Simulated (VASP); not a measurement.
# Quasiparticle energies of Germanium in VASP

Aim: the quasiparticle gap of Germanium, and what it costs to get it. The cell has space group Fd-3m. The start is a cell from a database of measured crystal structures.

Main program and level: VASP 6.6.1; r2SCAN; plane waves and PAW (Ge_d_GW), in the first sound run; inputs show where later runs differ.

Experimental background.

“Electronic and optical properties of SixGe1-x-ySny alloys lattice-matched to Ge” (2021, arxiv:2109.02782) reports for Ge, diamond, by photoreflectance (Ge reference, 300 K): band gap (direct gap E0 (Gamma7c-Gamma8v)) 0.807 eV [room temperature; average of 10 fitting runs of the PR spectrum].

## 1. Starting point

It takes space group Fd-3m (No. 227, cubic). The conventional cell has a = 5.658 Å, b = 5.658 Å, c = 5.658 Å, α = 90.00°, β = 90.00°, γ = 90.00°. Ge has 4 Ge at 2.45 Å nearest.

Structure file:

```
Ge
1.0
     0.00000    2.82891    2.82891
     2.82891    0.00000    2.82891
     2.82891    2.82891    0.00000
Ge
2
Cartesian
  4.2434 4.2434 4.2434
  2.8289 2.8289 2.8289
```

## 2. Empty bands, functional r2SCAN

ALGO = Exact makes the empty bands from the converged ground state in one step. LOPTICS writes the k-derivatives of the orbitals (WAVEDER), which give the long-wavelength limit of the screening.

INCAR reads:

```
SYSTEM = Ge
PREC = Accurate
ENCUT = 400
ISMEAR = 0
SIGMA = 0.01
LREAL = .FALSE.
METAGGA = R2SCAN
LASPH = .TRUE.
NBANDS = 136
ALGO = Exact
NELM = 1
LWAVE = .TRUE.
LCHARG = .FALSE.
LOPTICS = .TRUE.
NEDOS = 1000
CSHIFT = 0.1
```

POSCAR reads:

```
Ge
1.0
    0.0000000000      2.8289100000      2.8289100000
    2.8289100000      0.0000000000      2.8289100000
    2.8289100000      2.8289100000      0.0000000000
Ge
2
Direct
    0.7500000000      0.7500000000      0.7500000000
    0.5000000000      0.5000000000      0.5000000000
```

KPOINTS reads:

```
Automatic mesh
0
Gamma
6 6 6
0 0 0
```

Potentials, in the order of the species: Ge_d_GW (PBE family, release 64).

Run with:

```bash
$ mpirun -np 8 vasp_std
```

What it wrote:

```text
[banner, memory and clock lines left out]
running    8 mpi-ranks, on    1 nodes
 distrk:  each k-point on    8 cores,    1 groups
 distr:  one band on    1 cores,    8 groups

 POSCAR found type information on POSCAR Ge
 POSCAR found :  1 types and       2 ions
|                                                                             |
|           W    W    AA    RRRRR   N    N  II  N    N   GGGG   !!!           |
|           W    W   A  A   R    R  NN   N  II  NN   N  G    G  !!!           |
|           W    W  A    A  R    R  N N  N  II  N N  N  G       !!!           |
|           W WW W  AAAAAA  RRRRR   N  N N  II  N  N N  G  GGG   !            |
|           WW  WW  A    A  R   R   N   NN  II  N   NN  G    G                |
|           W    W  A    A  R    R  N    N  II  N    N   GGGG   !!!           |
|                                                                             |
|     For optimal performance we recommend to set                             |
|       NCORE = 2 up to number-of-cores-per-socket                            |
|     NCORE specifies how many cores store one orbital (NPAR=cpu/NCORE).      |
|     This setting can greatly improve the performance of VASP for DFT.       |
|     The default, NCORE=1 might be grossly inefficient on modern             |
|     multi-core architectures or massively parallel machines. Do your        |
|     Unfortunately you need to use the default for GW and RPA                |
|     calculations (for HF NCORE is supported but not extensively tested      |
|     yet).                                                                   |
|                                                                             |

|                                                                             |
|               ----> ADVICE to this user running VASP <----                  |
|                                                                             |
|     You enforced a specific xc type in the INCAR file but a different       |
|     [... a line on the potential file left out ...]
|     I HOPE YOU KNOW WHAT YOU ARE DOING!                                     |
|                                                                             |

 LDA part: xc-table for (None), standard interpolation
 found WAVECAR, reading the header
  number of bands has changed, file:    20 present:   136
  trying to continue reading WAVECAR, but it might fail
 POSCAR, INCAR and KPOINTS ok, starting setup
 FFT: planning ... GRIDC
 FFT: planning ... GRID_SOFT
 FFT: planning ... GRID
 reading WAVECAR
 random initialization beyond band           20
 the WAVECAR file was read successfully
 initial charge from wavefunction
 entering main loop
       N       E                     dE             d eps       ncg     rms          rms(c)
DIA:   1    -0.277103661553E+02   -0.27710E+02    0.00000E+00     0   0.000E+00
   1 F= -.27710366E+02 E0= -.27710366E+02  d E =-.341789E-78
 writing wavefunctions
 optical routines
 imaginary and real dielectric function
 direction            1
 direction            2
 direction            3
```

Wall time 11 s (8 MPI ranks of Intel Xeon 6975P-C (Granite Rapids), shared host); peak memory 1.2 GiB; 78 s of CPU time.

Lines that name or quote the potential files are left out of all logs, and their timing lines are given in words.

Parts of OUTCAR (step 2):

```text
ion  position               nearest neighbor table
   1  0.750  0.750  0.750-   2 2.45   2 2.45   2 2.45   2 2.45
   2  0.500  0.500  0.500-   1 2.45   1 2.45   1 2.45   1 2.45

  LATTYP: Found a face centered cubic cell.
 ALAT       =     5.6578200000

 Subroutine GETGRP returns: Found 48 space group operations
 (whereof 24 operations were pure point group operations)

The static configuration has the point symmetry T_d .
 The point group associated with its full space group is O_h .

 Found     16 irreducible k-points:

   k-points           NKPTS =     16   k-points in BZ     NKDIM =     16   number of bands    NBANDS=    136

   dimension x,y,z NGX =    28 NGY =   28 NGZ =   28
   dimension x,y,z NGXF=    56 NGYF=   56 NGZF=   56

   ENCUT  =  400.0 eV  29.40 Ry    5.42 a.u.   6.52  6.52  6.52*2*pi/ulx,y,z

   NELECT =      28.0000    total number of electrons

 k-points in reciprocal lattice and weights: Automatic mesh
   0.00000000  0.00000000  0.00000000       0.005
   0.16666667  0.00000000  0.00000000       0.037
   0.33333333  0.00000000  0.00000000       0.037
   0.50000000  0.00000000  0.00000000       0.019
   0.16666667  0.16666667  0.00000000       0.028
   0.33333333  0.16666667  0.00000000       0.111
   0.50000000  0.16666667  0.00000000       0.111
  -0.33333333  0.16666667  0.00000000       0.111
  -0.16666667  0.16666667  0.00000000       0.056
[...]
-0.33333333  0.33333333  0.16666667       0.111
  -0.33333333  0.50000000  0.16666667       0.056

 average (electrostatic) potential at core
       1 -36.8949       2 -36.8949

 E-fermi :   2.8809

 k-point     1 :       0.0000    0.0000    0.0000
  band No.  band energies     occupation
    ...
     10     -22.4947      2.00000
     11     -10.5660      2.00000
     12       2.7499      2.00000
     13       2.7501      2.00000
     14       2.7501      2.00000
     15       3.1778      0.00000
     16       5.4632      0.00000
     17       5.4634      0.00000
     18       5.4634      0.00000
     19       9.8130      0.00000
    ...

 k-point     2 :       0.1667    0.0000    0.0000
  band No.  band energies     occupation
    ...
     10     -22.4827      2.00000
     11     -10.2128      2.00000
     12      -0.4524      2.00000
     13       2.1965      2.00000
     14       2.1967      2.00000
     15       3.9840      0.00000
     16       6.1978      0.00000
     17       6.1979      0.00000
     18       7.2776      0.00000
     19      11.1920      0.00000
    ...

 k-point     3 :       0.3333    0.0000    0.0000
  band No.  band energies     occupation
    ...
     10     -22.4735      2.00000
     11      -9.2328      2.00000
     12      -3.5380      2.00000
     13       1.5097      2.00000
     14       1.5099      2.00000
     15       3.4353      0.00000
     16       6.7788      0.00000
     17       6.7789      0.00000
     18      10.2894      0.00000
     19      11.2302      0.00000
    ...

  Total        0.0664329      0.0664329      0.0664329      0.0000000     -0.0000000     -0.0000000
  in kB        2.3507504      2.3507504      2.3507504      0.0000000     -0.0000000     -0.0000000
  external PRESSURE =       2.3507504 kB  Pullay stress =       0.0000000 kB

  energy-cutoff  :      400.00
  volume of cell :       45.28
      direct lattice vectors                 reciprocal lattice vectors
     0.000000000  2.828910000  2.828910000    -0.176746521  0.176746521  0.176746521
     2.828910000  0.000000000  2.828910000     0.176746521 -0.176746521  0.176746521
     2.828910000  2.828910000  0.000000000     0.176746521  0.176746521 -0.176746521

 POSITION                                       TOTAL-FORCE (eV/Angst)
 -----------------------------------------------------------------------------------
      4.24336      4.24336      4.24336         0.000000      0.000000      0.000000
      2.82891      2.82891      2.82891        -0.000000     -0.000000     -0.000000
 -----------------------------------------------------------------------------------
    total drift:                                0.000000      0.000000      0.000000

  FREE ENERGIE OF THE ION-ELECTRON SYSTEM (eV)
  ---------------------------------------------------
  free  energy   TOTEN  =       -27.7103661553 eV

  energy  without entropy=      -27.7103661553  energy(sigma->0) =      -27.71036616

 plasma frequency squared (from intraband transitions) (eV^2)
  --------------------------------------------------------------------------------------
       0.000       0.000      -0.000
       0.000       0.000      -0.000
      -0.000      -0.000       0.000

[... 3 further parts left out ...]
```

The gap is read on the k-mesh alone, so it is an upper bound where the band edges lie off the mesh. The PAW data sets were made with PBE, which is usual practice but a small mismatch for other functionals.

Numbers from this step:

```yaml
gap_on_the_k_mesh: 0.4277 eV
least_direct_gap_on_the_k_mesh: 0.4277 eV
```

WAVECAR now holds 136 bands for 28 electrons. Its independent-particle dielectric tensor has xx, yy, zz = 89.2, 89.2, 89.2 on this mesh, which isn't tested for convergence in mesh or bands and lacks local fields. A value this large is set by the few k points at the smallest gap, and it enters the screening of any GW step.

(Part 1 of 6 ends here.)

[Lines on the potential files, build, host, timing and source positions are cut from VASP's logs without a mark.]

[Logs are printed without paths, hosts, clocks, repeated set-up lines and the standing remarks that a program may print on its own settings, such as how far it seeks lower states.]

[Hosts, paths, dates, database ids (printed as entryN), source tags and the programs' standing remarks are cut or masked in the printed files.]

[Pressures printed for these runs are not shown converged in the cutoff: they can be off by several GPa and have the wrong sign.]

[In band tables of VASP the shares of atoms and orbitals are scaled to a sum of 1 inside the atoms' spheres.]
